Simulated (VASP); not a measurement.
# Mg2ZnSb2 in VASP: further runs

Runs on Mg2ZnSb2. Level: PBEsol. Tasks: single point.

All numbers are computed with VASP 6.6.1; they aren't measurements. Logs are shortened: lines on timing, memory, paths and dates and some standing lists are left out, and cuts for length are marked.

### 1 The cell of the first run

Symmetry: P3m1, No. 156, trigonal system. Conventional cell: a = 4.437 Å, b = 4.437 Å, c = 7.265 Å, α = 90.00°, β = 90.00°, γ = 120.00°. Within 3.7 Å of Mg (site symmetry 3m) lie 4 Sb at 2.78 to 2.81 Å and 3 Zn at 3.12 Å and 3 Mg at 3.70 Å. Mg (site symmetry 3m) has 6 Sb at 3.01 to 3.12 Å and 3 Mg at 3.70 Å and 3 Zn at 3.80 Å within 4.0 Å. Within 3.6 Å of Zn (site symmetry 3m) lie 4 Sb at 2.76 to 2.88 Å and 3 Mg at 3.12 Å. Sb (site symmetry 3m) has 6 Mg at 2.78 to 3.01 Å and 1 Zn at 2.88 Å within 3.7 Å. Within 3.6 Å of Sb (site symmetry 3m) lie 3 Zn at 2.76 Å and 4 Mg at 2.81 to 3.12 Å.

### 2 Single point, PBEsol

File INCAR:

```
PREC = Accurate ; ENCUT = 520
EDIFF = 1E-7 ; ISMEAR = -1
SIGMA = 0.05 ; LREAL = F
LASPH = T ; NELM = 80
ALGO = Normal ; ISIF = 2
LWAVE = F ; LCHARG = F
GGA = PS ; NBANDS = 21
```

File KPOINTS:

```
regular mesh
0
Gamma
  6 6 4
```

File POSCAR:

```
Mg2ZnSb2
1.0
    4.4372440000      0.0000000000      0.0000000000
   -2.2186220000      3.8427660000      0.0000000000
    0.0000000000      0.0000000000      7.2654790000
Mg Zn Sb
2 1 2
Direct
    0.3333333333      0.6666666667      0.3766980000
    0.6666666667      0.3333333333      0.0096920000
    0.0000000000      0.0000000000      0.6229930000
    0.0000000000      0.0000000000      0.2269480000
    0.3333333333      0.6666666667      0.7636670000
```

Potentials or basis: VASP PAW PBE potentials, release 64 (Mg, Zn, Sb).

Started as:

```bash
$ cat potpaw_PBE.64/Mg/POTCAR potpaw_PBE.64/Zn/POTCAR potpaw_PBE.64/Sb/POTCAR > POTCAR
$ mpirun -np 1 vasp_std > vasp.out
```

OUTCAR:

```text
PREC = Accurate
   ENCUT = 520
   EDIFF = 1E-7
   ISMEAR = -1
   LREAL = F
   LASPH = T
   NELM = 80
   ISIF = 2
   GGA = PS

 ion  position               nearest neighbor table
   1  0.333  0.667  0.377-   4 2.78   4 2.78   4 2.78   5 2.81   3 3.12   3 3.12   3 3.12
   2  0.667  0.333  0.010-   4 3.01   4 3.01   4 3.01   5 3.12   5 3.12   5 3.12
   3  0.000  0.000  0.623-   5 2.76   5 2.76   5 2.76   4 2.88   1 3.12   1 3.12   1 3.12
   4  0.000  0.000  0.227-   1 2.78   1 2.78   1 2.78   3 2.88   2 3.01   2 3.01   2 3.01
   5  0.333  0.667  0.764-   3 2.76   3 2.76   3 2.76   1 2.81   2 3.12   2 3.12   2 3.12

  LATTYP: Found a hexagonal cell.
 ALAT       =     4.4372440000
 C/A-ratio  =     1.6373855033

  Lattice vectors:

 A1 = (   4.4372440000,   0.0000000000,   0.0000000000)
 A2 = (  -2.2186220000,   3.8427660000,   0.0000000000)
 A3 = (   0.0000000000,   0.0000000000,   7.2654790000)

Analysis of symmetry for initial positions (statically):
=====================================================================
 Subroutine PRICEL returns:
 Original cell was already a primitive cell.

 Routine SETGRP: Setting up the symmetry group for a
 hexagonal supercell.

 Subroutine GETGRP returns: Found  6 space group operations
 (whereof  6 operations were pure point group operations)
 out of a pool of 24 trial point group operations.

The static configuration has the point symmetry C_3v.

Analysis of symmetry for dynamics (positions and initial velocities):
=====================================================================
 Subroutine PRICEL returns:
 Original cell was already a primitive cell.

 Routine SETGRP: Setting up the symmetry group for a
 hexagonal supercell.

 Subroutine GETGRP returns: Found  6 space group operations
 (whereof  6 operations were pure point group operations)
 out of a pool of 24 trial point group operations.

The dynamic configuration has the point symmetry C_3v.

 Subroutine INISYM returns: Found  6 space group operations
 (whereof  6 operations are pure point group operations),
 and found     1 'primitive' translations

----------------------------------------------------------------------------------------

                                     Primitive cell

  volume of cell :     123.8858

  direct lattice vectors                    reciprocal lattice vectors
     4.437244000  0.000000000  0.000000000     0.225365114  0.130114610  0.000000000
    -2.218622000  3.842766000  0.000000000     0.000000000  0.260229220  0.000000000
     0.000000000  0.000000000  7.265479000     0.000000000  0.000000000  0.137637174

  length of vectors
     4.437244000  4.437243977  7.265479000     0.260229219  0.260229220  0.137637174

  position of ions in fractional coordinates (direct lattice)
     0.333333333  0.666666667  0.376698000
     0.666666667  0.333333333  0.009692000
     0.000000000  0.000000000  0.622993000
     0.000000000  0.000000000  0.226948000
     0.333333333  0.666666667  0.763667000

  ion indices of the primitive-cell ions
   primitive index   ion index
                 1           1
                 2           2
                 3           3
                 4           4
                 5           5

----------------------------------------------------------------------------------------

 KPOINTS: regular mesh

Automatic generation of k-mesh.
 Grid dimensions read from file:
 generate k-points for:    6    6    4

 Generating k-lattice:

  Cartesian coordinates                     Fractional coordinates (reciprocal lattice)
     0.037560852  0.021685768  0.000000000     0.166666667  0.000000000  0.000000000
     0.000000000  0.043371537  0.000000000     0.000000000  0.166666667  0.000000000
     0.000000000  0.000000000  0.034409294     0.000000000  0.000000000  0.250000000

  Length of vectors
     0.043371536  0.043371537  0.034409294

  Shift w.r.t. Gamma in fractional coordinates (k-lattice)
     0.000000000  0.000000000  0.000000000

 Subroutine IBZKPT returns following result:
 ===========================================

 Found     24 irreducible k-points:

 Following reciprocal coordinates:
            Coordinates               Weight
  0.000000  0.000000  0.000000      1.000000
  0.166667  0.000000  0.000000      6.000000
  0.333333  0.000000  0.000000      6.000000
  0.500000  0.000000  0.000000      3.000000
  0.166667  0.166667  0.000000      6.000000
  0.333333  0.166667  0.000000     12.000000
[... 16 lines left out ...]
  0.333333  0.166667  0.500000     12.000000
  0.333333  0.333333  0.500000      2.000000
   k-points           NKPTS =     24   k-points in BZ     NKDIM =     24   number of bands    NBANDS=     21
   number of dos      NEDOS =    301   number of ions     NIONS =      5
   total plane-waves  NPLWV =  69984
   dimension x,y,z NGX =    36 NGY =   36 NGZ =   54
   dimension x,y,z NGXF=    72 NGYF=   72 NGZF=  108
   ions per type =               2   1   2
   NGX,Y,Z   is equivalent  to a cutoff of  13.49, 13.49, 12.36 a.u.
   NGXF,Y,Z  is equivalent  to a cutoff of  26.98, 26.98, 24.71 a.u.
 SYSTEM =  unknown system
   PREC   = accura    normal or accurate (medium, high low for compatibility)
   ISTART =      0    job   : 0-new  1-cont  2-samecut
   ICHARG =      2    charge: 1-file 2-atom 10-const
   ISPIN  =      1    spin polarized calculation?
   LNONCOLLINEAR =      F non collinear calculations
   LSORBIT =      F    spin-orbit coupling
   LASPH  =      T    aspherical Exc in radial PAW
   ENCUT  =  520.0 eV  38.22 Ry    6.18 a.u.   8.25  8.25 13.51*2*pi/ulx,y,z
   NELM   =     80;   NELMIN=  2; NELMDL= -5     # of ELM steps
   EDIFF  = 0.1E-06   stopping-criterion for ELM
   LREAL  =      F    real-space projection
   EDIFFG = 0.1E-05   stopping-criterion for IOM
   NSW    =      0    number of steps for IOM
   IBRION =     -1    ionic relax: 0-MD 1-quasi-New 2-CG
   NFREE  =      0    steps in history (QN), initial steepest desc. (CG)
   ISIF   =      2    stress and relaxation
   ISYM   =      2    0-nonsym 1-usesym 2-fastsym
   POTIM  = 0.5000    time-step for ionic-motion
   TEBEG  =    0.0;   TEEND  =   0.0 temperature during run
   PSTRESS=    0.0 pullay stress
   NELECT =      26.0000    total number of electrons
   NUPDOWN=      -1.0000    fix difference up-down
[... 18 lines left out ...]
 non-spin polarized calculation
  energy-cutoff  :      520.00
  volume of cell :      123.89
 maximum number of plane-waves:      3362
 NGX is ok and might be reduce to    36
   NGX = 17   NGY = 17   NGZ = 27

 number of electron      25.9999990 magnetization

 Free energy of the ion-electron system (eV)
  ---------------------------------------------------
  ext. energy  EPLUGINS =         0.00000000
  ---------------------------------------------------
  free energy    TOTEN  =       -15.31665390 eV

  energy without entropy =      -15.30785137  energy(sigma->0) =      -15.31225264

 E-fermi :   4.4719     XC(G=0):  -9.3142

 val. band max:        4.4637870287   @ k =   0.0000   0.0000   0.0000
 cond. band min:       4.5083513925   @ k =   0.0000   0.0000   0.0000
 fundamental gap:      0.0445643638
 Fermi energy:         4.4719375275

 k-point     1 :       0.0000    0.0000    0.0000
  band No.  band energies     occupation
      1      -6.2275      2.00000
      2      -4.9764      2.00000
      3      -2.8641      2.00000
      4      -2.8641      2.00000
      5      -2.7711      2.00000
      6      -2.7711      2.00000
[... 13 lines left out ...]
     20       8.5627      0.00000
     21       9.1368      0.00000

 k-point     2 :       0.1667    0.0000    0.0000
  band No.  band energies     occupation
      1      -6.0187      2.00000
      2      -4.8508      2.00000
      3      -2.8549      2.00000
      4      -2.8503      2.00000
      5      -2.7907      2.00000
      6      -2.7711      2.00000
[... 13 lines left out ...]
     20       8.8635      0.00000
     21       9.2703      0.00000

 k-point     3 :       0.3333    0.0000    0.0000
  band No.  band energies     occupation
      1      -5.4736      2.00000
      2      -4.6180      2.00000
      3      -2.8411      2.00000
      4      -2.8291      2.00000
      5      -2.7783      2.00000
      6      -2.7633      2.00000
[... 13 lines left out ...]
     20      10.4388      0.00000
     21      10.5537      0.00000

 k-point     4 :       0.5000    0.0000    0.0000
  band No.  band energies     occupation
      1      -5.0334      2.00000
      2      -4.5928      2.00000
      3      -2.8486      2.00000
      4      -2.8237      2.00000
      5      -2.7535      2.00000
      6      -2.7189      2.00000
[... 13 lines left out ...]
     20      10.1380      0.00000
     21      10.8310      0.00000

 k-point     5 :       0.1667    0.1667    0.0000
  band No.  band energies     occupation
      1      -5.6373      2.00000
      2      -4.6676      2.00000
      3      -2.8419      2.00000
      4      -2.8242      2.00000
      5      -2.8042      2.00000
      6      -2.7637      2.00000
[... 13 lines left out ...]
     20       9.3064      0.00000
     21      10.5086      0.00000

 k-point     6 :       0.3333    0.1667    0.0000
  band No.  band energies     occupation
      1      -5.0740      2.00000
      2      -4.5624      2.00000
      3      -2.8429      2.00000
      4      -2.8191      2.00000
      5      -2.7726      2.00000
      6      -2.7304      2.00000
[... 13 lines left out ...]
     20      10.2388      0.00000
     21      10.7096      0.00000

 k-point     7 :       0.3333    0.3333    0.0000
  band No.  band energies     occupation
      1      -4.7462      2.00000
      2      -4.6442      2.00000
      3      -2.8436      2.00000
      4      -2.8133      2.00000
      5      -2.7699      2.00000
      6      -2.7201      2.00000
[... 13 lines left out ...]
     20      10.1650      0.00000
     21      10.4162      0.00000
[... 291 lines left out ...]
      1      -5.1373      2.00000
      2      -5.0237      2.00000
      3      -2.8489      2.00000
      4      -2.8301      2.00000
      5      -2.7771      2.00000
      6      -2.7637      2.00000
[... 13 lines left out ...]
     20      10.1114      0.00000
     21      10.7593      0.00000

 k-point    21 :       0.5000    0.0000    0.5000
  band No.  band energies     occupation
      1      -4.8604      2.00000
      2      -4.7296      2.00000
      3      -2.8602      2.00000
      4      -2.8251      2.00000
      5      -2.7537      2.00000
      6      -2.7478      2.00000
[... 13 lines left out ...]
     20      10.1259      0.00000
     21      10.5830      0.00000

 k-point    22 :       0.1667    0.1667    0.5000
  band No.  band energies     occupation
      1      -5.2622      2.00000
      2      -5.1520      2.00000
      3      -2.8467      2.00000
      4      -2.8180      2.00000
      5      -2.8146      2.00000
      6      -2.7674      2.00000
[... 13 lines left out ...]
     20       9.0934      0.00000
     21       9.6745      0.00000

 k-point    23 :       0.3333    0.1667    0.5000
  band No.  band energies     occupation
      1      -4.8699      2.00000
      2      -4.7463      2.00000
      3      -2.8509      2.00000
      4      -2.8228      2.00000
      5      -2.7714      2.00000
      6      -2.7483      2.00000
[... 13 lines left out ...]
     20      10.3718      0.00000
     21      10.5948      0.00000

 k-point    24 :       0.3333    0.3333    0.5000
  band No.  band energies     occupation
      1      -4.7284      2.00000
      2      -4.5967      2.00000
      3      -2.8496      2.00000
      4      -2.8194      2.00000
      5      -2.7702      2.00000
      6      -2.7430      2.00000
[... 13 lines left out ...]
     20      10.0550      0.00000
     21      10.5448      0.00000

------------------------ aborting loop because EDIFF is reached ----------------------------------------

  FORCE on cell =-STRESS in cart. coord.  units (eV):
  Direction    XX          YY          ZZ          XY          YZ          ZX
  --------------------------------------------------------------------------------------
  -------------------------------------------------------------------------------------
  Total       -0.5012822     -0.5012822     -0.5927369     -0.0000000      0.0000000     -0.0000000
  in kB       -6.4829309     -6.4829308     -7.6656866     -0.0000000      0.0000000     -0.0000000
  external PRESSURE =      -6.8771827 kB  Pullay stress =       0.0000000 kB

 VOLUME and BASIS-vectors are now :
 -----------------------------------------------------------------------------
  energy-cutoff  :      520.00
  volume of cell :      123.89
      direct lattice vectors                 reciprocal lattice vectors
     4.437244000  0.000000000  0.000000000     0.225365114  0.130114610  0.000000000
    -2.218622000  3.842766000  0.000000000     0.000000000  0.260229220  0.000000000
     0.000000000  0.000000000  7.265479000     0.000000000  0.000000000  0.137637174

 POSITION                                       TOTAL-FORCE (eV/Angst)
 -----------------------------------------------------------------------------------
     -0.00000      2.56184      2.73689        -0.000000     -0.000000      0.018660
      2.21862      1.28092      0.07042        -0.000000     -0.000000     -0.019146
      0.00000      0.00000      4.52634         0.000000     -0.000000     -0.013753
      0.00000      0.00000      1.64889        -0.000000      0.000000     -0.121713
     -0.00000      2.56184      5.54841        -0.000000     -0.000000      0.135951
 -----------------------------------------------------------------------------------
    total drift:                                0.000000     -0.000000     -0.000029

  FREE ENERGIE OF THE ION-ELECTRON SYSTEM (eV)
  ---------------------------------------------------
  free  energy   TOTEN  =       -15.3166538967 eV

  energy  without entropy=      -15.3078513736  energy(sigma->0) =      -15.31225264
```

It took 2.2 min on 1 thread of AMD EPYC 7R13, shared host; peak memory 0.25 GiB.

Results:

| Quantity | Value |
| --- | --- |
| Free energy | -15.3167 eV |
| Pressure | -0.7 GPa |
| Largest force | 0.136 eV/Å |

Forces in eV/Å, atoms in the order of the input:
```
Mg   0.000  0.000  0.019
Mg   0.000  0.000 -0.019
Zn   0.000  0.000 -0.014
Sb   0.000  0.000 -0.122
Sb   0.000  0.000  0.136
```

Stress tensor (GPa, compression positive):
```
-0.65  0.00  0.00
 0.00 -0.65  0.00
 0.00  0.00 -0.77
```

Levels at points of the mesh, in eV from the Fermi level:
```
           k point  band 9  band 10  band 11  band 12  band 13  band 14  band 15  band 16  band 17  band 18
(0.00, 0.00, 0.00)   -0.91    -0.91    -0.01     0.04     0.04     0.59     1.52     3.21     3.21     3.54
(0.50, 0.00, 0.00)   -4.22    -3.53    -2.37    -2.28    -0.77     0.32     1.90     2.34     2.95     4.49
(0.00, 0.00, 0.50)   -3.02    -0.66    -0.66    -0.25    -0.25     1.17     2.05     2.86     2.86     3.79
(0.50, 0.00, 0.50)   -4.87    -1.94    -1.73    -1.64    -1.56     0.06     1.28     1.44     2.37     4.77
```

Caveat: the PAW data sets were made with another functional, which shifts forces and pressure a little; spin-orbit coupling is left out, which moves the levels of the heavy elements.

### 3 Single point, PBEsol

File INCAR:

```
PREC = Accurate
ENCUT = 520
EDIFF = 1E-6
ISMEAR = -1
SIGMA = 0.05
LREAL = False
LASPH = True
NELM = 60
ALGO = Normal
ISIF = 2
LWAVE = False
LCHARG = True
GGA = PS
LELF = True
LVHAR = True
NBANDS = 21
```

KPOINTS is that of step 2.

Edit POSCAR of step 2 so:

```diff
@@ -10,3 +10,3 @@
     0.6666666667      0.3333333333      0.0096920000
-    0.0000000000      0.0000000000      0.6229930000
+   -0.0130114610     -0.0260229220      0.6229930000
     0.0000000000      0.0000000000      0.2269480000
```

Potentials or basis: VASP PAW PBE potentials, release 64 (Mg, Zn, Sb).

Started as:

```bash
$ cat potpaw_PBE.64/Mg/POTCAR potpaw_PBE.64/Zn/POTCAR potpaw_PBE.64/Sb/POTCAR > POTCAR
$ mpirun -np 1 vasp_std > vasp.out
```

Wall time 3.9 min (1 thread of AMD EPYC 7R13, shared host); peak memory 0.31 GiB.

The run converged. Its results:

- Free energy: -15.3032 eV
- Pressure: -0.6 GPa
- Largest force: 0.261 eV/Å
- Band gap on the k mesh: zero (bands 13 and 14 overlap by 0.11 eV)

Forces in eV/Å, atoms in the order of the input:
```
Mg   0.000 -0.032  0.009
Mg   0.000 -0.024 -0.017
Zn   0.000  0.258 -0.041
Sb   0.000 -0.021 -0.119
Sb   0.000 -0.181  0.167
```

Stress tensor (GPa, compression positive):
```
-0.17  0.00  0.00
 0.00 -0.97 -0.23
 0.00 -0.23 -0.71
```

Levels at points of the mesh, in eV from the Fermi level:
```
           k point  band 10  band 11  band 12  band 13  band 14  band 15  band 16  band 17
(0.00, 0.00, 0.00)    -0.86    -0.04    -0.02     0.10     0.59     1.51     3.14     3.26
(0.50, 0.00, 0.00)    -3.52    -2.41    -2.27    -0.76     0.35     1.91     2.34     2.95
(0.00, 0.50, 0.00)    -3.55    -2.31    -2.30    -0.80     0.25     1.87     2.29     2.93
(0.00, 0.00, 0.50)    -0.70    -0.64    -0.35    -0.15     1.16     2.05     2.83     2.89
(0.50, 0.00, 0.50)    -1.93    -1.73    -1.68    -1.52     0.05     1.24     1.46     2.40
(0.00, 0.50, 0.50)    -1.99    -1.76    -1.66    -1.55     0.06     1.34     1.40     2.28
```

Caveat: the PAW data sets were made with another functional, which shifts forces and pressure a little; spin-orbit coupling is left out, which moves the levels of the heavy elements.

### 4 Single point, PBEsol

File INCAR:

```
SYSTEM = Mg2ZnSb2
ALGO = Normal
EDIFF = 1E-6
ENCUT = 520
GGA = PS
ISIF = 2
ISMEAR = -1
LASPH = .TRUE.
LCHARG = .FALSE.
LREAL = .FALSE.
LWAVE = .FALSE.
NBANDS = 21
NELM = 60
PREC = Accurate
SIGMA = 0.05
```

File KPOINTS:

```
k-points
0
G
  6 6 4
  0 0 0
```

Edit POSCAR of step 3 so:

```diff
@@ -10,3 +10,3 @@
     0.6666666667      0.3333333333      0.0096920000
-   -0.0130114610     -0.0260229220      0.6229930000
+    0.0130114610      0.0260229220      0.6229930000
     0.0000000000      0.0000000000      0.2269480000
```

Started as:

```bash
$ cat potpaw_PBE.64/Mg/POTCAR potpaw_PBE.64/Zn/POTCAR potpaw_PBE.64/Sb/POTCAR > POTCAR
$ mpirun -np 1 vasp_std > vasp.out
```

It took 3.7 min on 1 thread of AMD EPYC 7R13, shared host; peak memory 0.31 GiB.

The run converged. Its results:

| Item | Value |
| --- | --- |
| Free energy | -15.3003 eV |
| Pressure | -0.6 GPa |
| Largest force | 0.349 eV/Å |
| Band gap on the k mesh | zero (bands 13 and 14 overlap by 0.08 eV) |

Forces in eV/Å, atoms in the order of the input:
```
Mg   0.000  0.043  0.009
Mg   0.000  0.021 -0.017
Zn   0.000 -0.346 -0.045
Sb   0.000  0.019 -0.118
Sb   0.000  0.262  0.171
```

Stress tensor (GPa, compression positive):
```
-1.04  0.00  0.00
 0.00 -0.07  0.29
 0.00  0.29 -0.70
```

Levels at points of the mesh, in eV from the Fermi level:
```tsv
k point	band 11	band 12	band 13	band 14	band 15	band 16
(0.00, 0.00, 0.00)	-0.06	0.02	0.09	0.59	1.51	3.14
(0.50, 0.00, 0.00)	-2.34	-2.29	-0.79	0.29	1.88	2.30
(0.00, 0.50, 0.00)	-2.45	-2.27	-0.76	0.38	1.92	2.38
(0.00, 0.00, 0.50)	-0.64	-0.35	-0.15	1.16	2.05	2.83
(0.50, 0.00, 0.50)	-1.75	-1.68	-1.52	0.06	1.31	1.41
(0.00, 0.50, 0.50)	-1.73	-1.62	-1.59	0.04	1.19	1.48
```

Caveat: the PAW data sets were made with another functional, which shifts forces and pressure a little; spin-orbit coupling is left out, which moves the levels of the heavy elements.

### 5 The runs side by side

| cell | gap on the mesh (eV) | pressure (GPa) | largest force (eV/Å) |
| --- | --- | --- | --- |
| as given, atomic positions A | - | -0.7 | 0.14 |
| as given, atomic positions B | none | -0.6 | 0.26 |
| as given, atomic positions C | none | -0.6 | 0.35 |

Alike in all rows: task single point; level PBEsol; potentials or basis VASP PAW PBE potentials, release 64 (Mg, Zn, Sb); no spin polarisation; k mesh 6 × 6 × 4; cutoff (eV) 520; smearing fermi-dirac 0.05 eV.

Caveats: the PAW data sets were made with another functional, which shifts forces and pressure a little; spin-orbit coupling is left out, which moves the levels of the heavy elements.

Total energies depend on the potentials used, so only differences within one code and one set of settings carry meaning.
